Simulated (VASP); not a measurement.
# Li3Bi (Fm-3m) in VASP: density of states with LDA

Aim: the density of states of Li3Bi with LDA.

Program: VASP 6.6.1. These are calculated values, not measurements. Logs are shortened: lines on timing, memory, paths and dates and some standing lists are left out, and cuts for length are marked.

## (1) Starting point

Symmetry: Fm-3m, No. 225, cubic system. Conventional cell: a = 6.691 Å, b = 6.691 Å, c = 6.691 Å, α = 90.00°, β = 90.00°, γ = 90.00°. Bi (site symmetry m-3m) has 8 Li at 2.90 Å as nearest neighbours. Li (site symmetry -43m) is surrounded by 4 Bi at 2.90 Å and 4 Li at 2.90 Å. Li (site symmetry m-3m) has 8 Li at 2.90 Å as nearest neighbours.

The cell comes from a database or a generator and needn't be the stable form of this composition.

## (2) Density of states, LDA

POSCAR reads:

```
Li3Bi
1.0
    0.0000000000      3.3454961995      3.3454961995
    3.3454961995      0.0000000000      3.3454961995
    3.3454961995      3.3454961995      0.0000000000
Bi Li
1 3
Direct
    0.0000000000      0.0000000000      0.0000000000
    0.2500000000      0.2500000000      0.2500000000
    0.5000000000      0.5000000000      0.5000000000
    0.7500000000      0.7500000000      0.7500000000
```

INCAR.step1 reads:

```
ALGO = Normal
EDIFF = 1E-6
ENCUT = 520
GGA = CA
ISIF = 2
ISMEAR = -1
LASPH = True
LCHARG = True
LREAL = False
LWAVE = False
NBANDS = 20
NELM = 80
PREC = Accurate
SIGMA = 0.02
```

KPOINTS.step1 reads:

```
k-points
0
Gamma
  6 6 6
```

INCAR.step2 reads:

```
ALGO = Normal
EDIFF = 1E-6
ENCUT = 520
GGA = CA
ICHARG = 11
ISIF = 2
ISMEAR = -5
LASPH = True
LCHARG = False
LORBIT = 10
LREAL = False
LWAVE = False
NBANDS = 20
NEDOS = 2001
NELM = 80
PREC = Accurate
SIGMA = 0.02
```

KPOINTS.step2 reads:

```
k-points
0
Gamma
  9 9 9
```

Potentials or basis: VASP PAW LDA potentials, release 64 (Bi_d, Li_sv).

The run is started by

```bash
> cat potpaw_LDA.64/Bi_d/POTCAR potpaw_LDA.64/Li_sv/POTCAR > POTCAR
> cp INCAR.step1 INCAR
> cp KPOINTS.step1 KPOINTS
> mpirun -np 1 vasp_std > vasp.out
> cp INCAR.step2 INCAR
> cp KPOINTS.step2 KPOINTS
> mpirun -np 1 vasp_std > vasp.out
```

OUTCAR:

```text
EDIFF = 1E-6
   ENCUT = 520
   GGA = CA
   ICHARG = 11
   ISIF = 2
   ISMEAR = -5
   LASPH = True
   LORBIT = 10
   LREAL = False
   NELM = 80
   PREC = Accurate

 ion  position               nearest neighbor table
   1  0.000  0.000  0.000-   4 2.90   4 2.90   4 2.90   2 2.90   4 2.90   2 2.90   2 2.90   2 2.90

   2  0.250  0.250  0.250-   1 2.90   1 2.90   1 2.90   1 2.90
   3  0.500  0.500  0.500-
   4  0.750  0.750  0.750-   1 2.90   1 2.90   1 2.90   1 2.90

  LATTYP: Found a face centered cubic cell.
 ALAT       =     6.6909923990

  Lattice vectors:

 A1 = (   0.0000000000,   3.3454961995,   3.3454961995)
 A2 = (   3.3454961995,   0.0000000000,   3.3454961995)
 A3 = (   3.3454961995,   3.3454961995,   0.0000000000)

Analysis of symmetry for initial positions (statically):
=====================================================================
 Subroutine PRICEL returns:
 Original cell was already a primitive cell.

 Routine SETGRP: Setting up the symmetry group for a
 face centered cubic supercell.

 Subroutine GETGRP returns: Found 48 space group operations
 (whereof 48 operations were pure point group operations)
 out of a pool of 48 trial point group operations.

The static configuration has the point symmetry O_h .

Analysis of symmetry for dynamics (positions and initial velocities):
=====================================================================
 Subroutine PRICEL returns:
 Original cell was already a primitive cell.

 Routine SETGRP: Setting up the symmetry group for a
 face centered cubic supercell.

 Subroutine GETGRP returns: Found 48 space group operations
 (whereof 48 operations were pure point group operations)
 out of a pool of 48 trial point group operations.

The dynamic configuration has the point symmetry O_h .

 Subroutine INISYM returns: Found 48 space group operations
 (whereof 48 operations are pure point group operations),
 and found     1 'primitive' translations

----------------------------------------------------------------------------------------

                                     Primitive cell

  volume of cell :      74.8879

  direct lattice vectors                    reciprocal lattice vectors
     0.000000000  3.345496199  3.345496199    -0.149454661  0.149454661  0.149454661
[... 93 lines left out ...]
   LREAL  =      F    real-space projection
   EDIFFG = 0.1E-04   stopping-criterion for IOM
   NSW    =      0    number of steps for IOM
   IBRION =     -1    ionic relax: 0-MD 1-quasi-New 2-CG
   NFREE  =      0    steps in history (QN), initial steepest desc. (CG)
   ISIF   =      2    stress and relaxation
   ISYM   =      2    0-nonsym 1-usesym 2-fastsym
   POTIM  = 0.5000    time-step for ionic-motion
   TEBEG  =    0.0;   TEEND  =   0.0 temperature during run
   PSTRESS=    0.0 pullay stress
   NELECT =      24.0000    total number of electrons
   NUPDOWN=      -1.0000    fix difference up-down
   EMIN   =  10.00;   EMAX   =-10.00  energy-range for DOS
   EFERMI =   0.00;   METHOD = LEGACY
   ISMEAR =    -5;   SIGMA  =   0.02  broadening in eV -4-tet -1-fermi 0-gaus
   EFERMI_NEDOS =   21; number of points for ismear=-14 and -15
   IALGO  =     38    algorithm
   IMIX   =      4    mixing-type and parameters
     AMIX     =   0.40;   BMIX     =  1.00
     AMIX_MAG =   1.60;   BMIX_MAG =  1.00
  volume/ion in A,a.u.               =      18.72       126.34
  Fermi-wavevector in a.u.,A,eV,Ry     =   1.120318  2.117094 17.076846  1.255113
  Thomas-Fermi vector in A             =   2.256964
   LORBIT       =     10    0 simple, 1 ext, 2 COOP (PROOUT), +10 PAW based schemes
   GGA     = CA    functional components
   LHFCALC =     F    Hartree Fock is set to
   AEXX    =    0.0000 exact exchange contribution
   IVDW    =     0    specifies the selected vdW correction
   LEPSILON=     F    determine dielectric tensor
   LRPA    =     F    only Hartree local field effects (RPA)
 non-spin polarized calculation
 Fermi weights with tetrahedron method with Bloechl corrections
  energy-cutoff  :      520.00
  volume of cell :       74.89
 maximum number of plane-waves:      2029

 number of electron      24.0000040 magnetization

 Free energy of the ion-electron system (eV)
  ---------------------------------------------------
  ext. energy  EPLUGINS =         0.00000000
  ---------------------------------------------------
  free energy    TOTEN  =       -13.13578374 eV

  energy without entropy =      -13.13578374  energy(sigma->0) =      -13.13578374

 E-fermi :   4.0824     XC(G=0):  -8.9617

 val. band max:        4.0718491107   @ k =   0.0000   0.0000   0.0000
 cond. band min:       4.5695976376   @ k =   0.4444   0.4444   0.0000
 fundamental gap:      0.4977485268
 Fermi energy:         4.0823574877

 k-point     1 :       0.0000    0.0000    0.0000
  band No.  band energies     occupation
      1     -42.1171      2.00000
      2     -41.3386      2.00000
      3     -41.3309      2.00000
      4     -17.7570      2.00000
      5     -17.7570      2.00000
      6     -17.7570      2.00000
[... 541 lines left out ...]
     19      12.6854      0.00000
     20      13.6339      0.00000

 [... further k-points ...]
[... 5 lines left out ...]
  --------------------------------------------------------------------------------------
  -------------------------------------------------------------------------------------
  Total       -1.0952902     -1.0952902     -1.0952902     -0.0000000      0.0000000      0.0000000
  in kB      -23.4330141    -23.4330141    -23.4330141     -0.0000000      0.0000000      0.0000000
  external PRESSURE =     -23.4330141 kB  Pullay stress =       0.0000000 kB

 VOLUME and BASIS-vectors are now :
 -----------------------------------------------------------------------------
  energy-cutoff  :      520.00
  volume of cell :       74.89
      direct lattice vectors                 reciprocal lattice vectors
     0.000000000  3.345496199  3.345496199    -0.149454661  0.149454661  0.149454661
     3.345496199  0.000000000  3.345496199     0.149454661 -0.149454661  0.149454661
     3.345496199  3.345496199  0.000000000     0.149454661  0.149454661 -0.149454661

 POSITION                                       TOTAL-FORCE (eV/Angst)
 -----------------------------------------------------------------------------------
      0.00000      0.00000      0.00000        -0.000000      0.000000     -0.000000
      1.67275      1.67275      1.67275         0.000000      0.000000      0.000000
      3.34550      3.34550      3.34550        -0.000000      0.000000     -0.000000
      5.01824      5.01824      5.01824        -0.000000     -0.000000     -0.000000
 -----------------------------------------------------------------------------------
    total drift:                               -0.000000      0.000000      0.000000

  FREE ENERGIE OF THE ION-ELECTRON SYSTEM (eV)
  ---------------------------------------------------
  free  energy   TOTEN  =       -13.1357837382 eV

  energy  without entropy=      -13.1357837382  energy(sigma->0) =      -13.13578374

 total charge

# of ion       s       p       d       tot
------------------------------------------
    1        1.424   1.710   9.873  13.007
    2        2.021   0.072   0.000   2.094
    3        2.013   0.052   0.000   2.065
    4        2.021   0.072   0.000   2.094
--------------------------------------------------
tot          7.480   1.907   9.873  19.259
```

OUTCAR.step1:

```text
EDIFF = 1E-6
   ENCUT = 520
   GGA = CA
   ISIF = 2
[... 587 lines left out ...]
      0.00000      0.00000      0.00000        -0.000000      0.000000      0.000000
      1.67275      1.67275      1.67275         0.000000      0.000000      0.000000
      3.34550      3.34550      3.34550        -0.000000      0.000000      0.000000
      5.01824      5.01824      5.01824        -0.000000     -0.000000     -0.000000
 -----------------------------------------------------------------------------------
    total drift:                               -0.000000      0.000000      0.000000

  FREE ENERGIE OF THE ION-ELECTRON SYSTEM (eV)
  ---------------------------------------------------
  free  energy   TOTEN  =       -13.1262773294 eV

  energy  without entropy=      -13.1262771113  energy(sigma->0) =      -13.12627722
```

OSZICAR.step1:

```text
N       E                     dE             d eps       ncg     rms          rms(c)
DAV:   1     0.194498000789E+03    0.19450E+03   -0.11668E+04   640   0.131E+03
DAV:   2     0.939359887412E+01   -0.18510E+03   -0.17952E+03   660   0.364E+02
DAV:   3    -0.108122197959E+02   -0.20206E+02   -0.20063E+02  1104   0.990E+01
DAV:   4    -0.131223850818E+02   -0.23102E+01   -0.22949E+01   952   0.272E+01
DAV:   5    -0.132428073507E+02   -0.12042E+00   -0.12041E+00   944   0.585E+00    0.209E+00
DAV:   6    -0.131601697403E+02    0.82638E-01   -0.85708E-02  1060   0.293E+00    0.106E+00
DAV:   7    -0.131259119096E+02    0.34258E-01   -0.67140E-02   964   0.227E+00    0.214E-01
DAV:   8    -0.131262563290E+02   -0.34442E-03   -0.98813E-03   952   0.574E-01    0.680E-02
DAV:   9    -0.131262800681E+02   -0.23739E-04   -0.41773E-04  1000   0.102E-01    0.442E-02
DAV:  10    -0.131262764167E+02    0.36514E-05   -0.21029E-05  1032   0.402E-02    0.146E-02
DAV:  11    -0.131262773294E+02   -0.91272E-06   -0.30193E-06   856   0.910E-03
   1 F= -.13126277E+02 E0= -.13126277E+02  d E =-.218141E-06
```

Run time: 46 s. Hardware: 1 thread of Intel Xeon Platinum 8488C (Sapphire Rapids), shared host; peak memory 0.18 GiB.

Results:

```
Valence electrons inside the program's atomic spheres : Bi 13.01; Li 2.09, 2.06
```

Levels at points of the mesh, in eV from the valence-band top:
| k point | band 9 | band 10 | band 11 | band 12 | band 13 | band 14 | band 15 | band 16 |
| --- | --- | --- | --- | --- | --- | --- | --- | --- |
| (0.00, 0.00, 0.00) | -10.73 | 0.00 | 0.00 | 0.00 | 1.06 | 2.93 | 2.93 | 2.93 |

States per cell in windows of 0.5 eV (zero at the valence-band top; states under -8 eV left out):
| from (eV) | total | Bi1_p | Li3_p | Li2_p | Li4_p | Bi1_d | Bi1_s |
| --- | --- | --- | --- | --- | --- | --- | --- |
| -8.0 | 0.00 | 0.00 | 0.00 | 0.00 | 0.00 | 0.00 | 0.00 |
| -7.5 | 0.00 | 0.00 | 0.00 | 0.00 | 0.00 | 0.00 | 0.00 |
| -7.0 | 0.00 | 0.00 | 0.00 | 0.00 | 0.00 | 0.00 | 0.00 |
| -6.5 | 0.00 | 0.00 | 0.00 | 0.00 | 0.00 | 0.00 | 0.00 |
| -6.0 | 0.00 | 0.00 | 0.00 | 0.00 | 0.00 | 0.00 | 0.00 |
| -5.5 | 0.00 | 0.00 | 0.00 | 0.00 | 0.00 | 0.00 | 0.00 |
| -5.0 | 0.00 | 0.00 | 0.00 | 0.00 | 0.00 | 0.00 | 0.00 |
| -4.5 | 0.00 | 0.00 | 0.00 | 0.00 | 0.00 | 0.00 | 0.00 |
| -4.0 | 0.22 | 0.05 | 0.00 | 0.00 | 0.00 | 0.00 | 0.00 |
| -3.5 | 1.30 | 0.30 | 0.01 | 0.01 | 0.01 | 0.00 | 0.01 |
| -3.0 | 0.63 | 0.16 | 0.01 | 0.01 | 0.01 | 0.00 | 0.01 |
| -2.5 | 1.01 | 0.27 | 0.01 | 0.01 | 0.01 | 0.00 | 0.01 |
| -2.0 | 1.06 | 0.31 | 0.01 | 0.02 | 0.02 | 0.00 | 0.01 |
| -1.5 | 0.92 | 0.30 | 0.01 | 0.01 | 0.01 | 0.00 | 0.00 |
| -1.0 | 0.66 | 0.24 | 0.00 | 0.01 | 0.01 | 0.00 | 0.00 |
| -0.5 | 0.23 | 0.10 | 0.00 | 0.00 | 0.00 | 0.00 | 0.00 |
| 0.0 | 0.00 | 0.00 | 0.00 | 0.00 | 0.00 | 0.00 | 0.00 |
| 0.5 | 0.10 | 0.00 | 0.00 | 0.00 | 0.00 | 0.00 | 0.00 |
| 1.0 | 0.32 | 0.01 | 0.01 | 0.01 | 0.01 | 0.01 | 0.02 |
| 1.5 | 1.31 | 0.02 | 0.06 | 0.03 | 0.03 | 0.03 | 0.09 |
| 2.0 | 0.37 | 0.01 | 0.02 | 0.01 | 0.01 | 0.01 | 0.02 |
| 2.5 | 0.86 | 0.05 | 0.05 | 0.02 | 0.02 | 0.03 | 0.01 |
| 3.0 | 1.24 | 0.08 | 0.04 | 0.03 | 0.03 | 0.05 | 0.01 |
| 3.5 | 0.93 | 0.08 | 0.03 | 0.03 | 0.03 | 0.04 | 0.01 |
| 4.0 | 1.00 | 0.09 | 0.03 | 0.04 | 0.04 | 0.04 | 0.01 |
| 4.5 | 0.91 | 0.09 | 0.04 | 0.03 | 0.03 | 0.03 | 0.01 |
| 5.0 | 1.24 | 0.14 | 0.05 | 0.04 | 0.04 | 0.04 | 0.01 |
| 5.5 | 1.00 | 0.13 | 0.05 | 0.03 | 0.03 | 0.03 | 0.01 |
| 6.0 | 0.90 | 0.11 | 0.06 | 0.03 | 0.03 | 0.02 | 0.01 |
| 6.5 | 1.21 | 0.14 | 0.06 | 0.05 | 0.05 | 0.04 | 0.01 |
| 7.0 | 0.72 | 0.09 | 0.04 | 0.03 | 0.03 | 0.02 | 0.00 |
| 7.5 | 0.79 | 0.08 | 0.03 | 0.03 | 0.03 | 0.03 | 0.00 |

Caveat: the cutoff is under 1.25 times the usual one of these potentials, so pressure, stress and relaxed cells hold a basis-set (Pulay) error; spin-orbit coupling is left out, which moves the levels of the heavy elements.
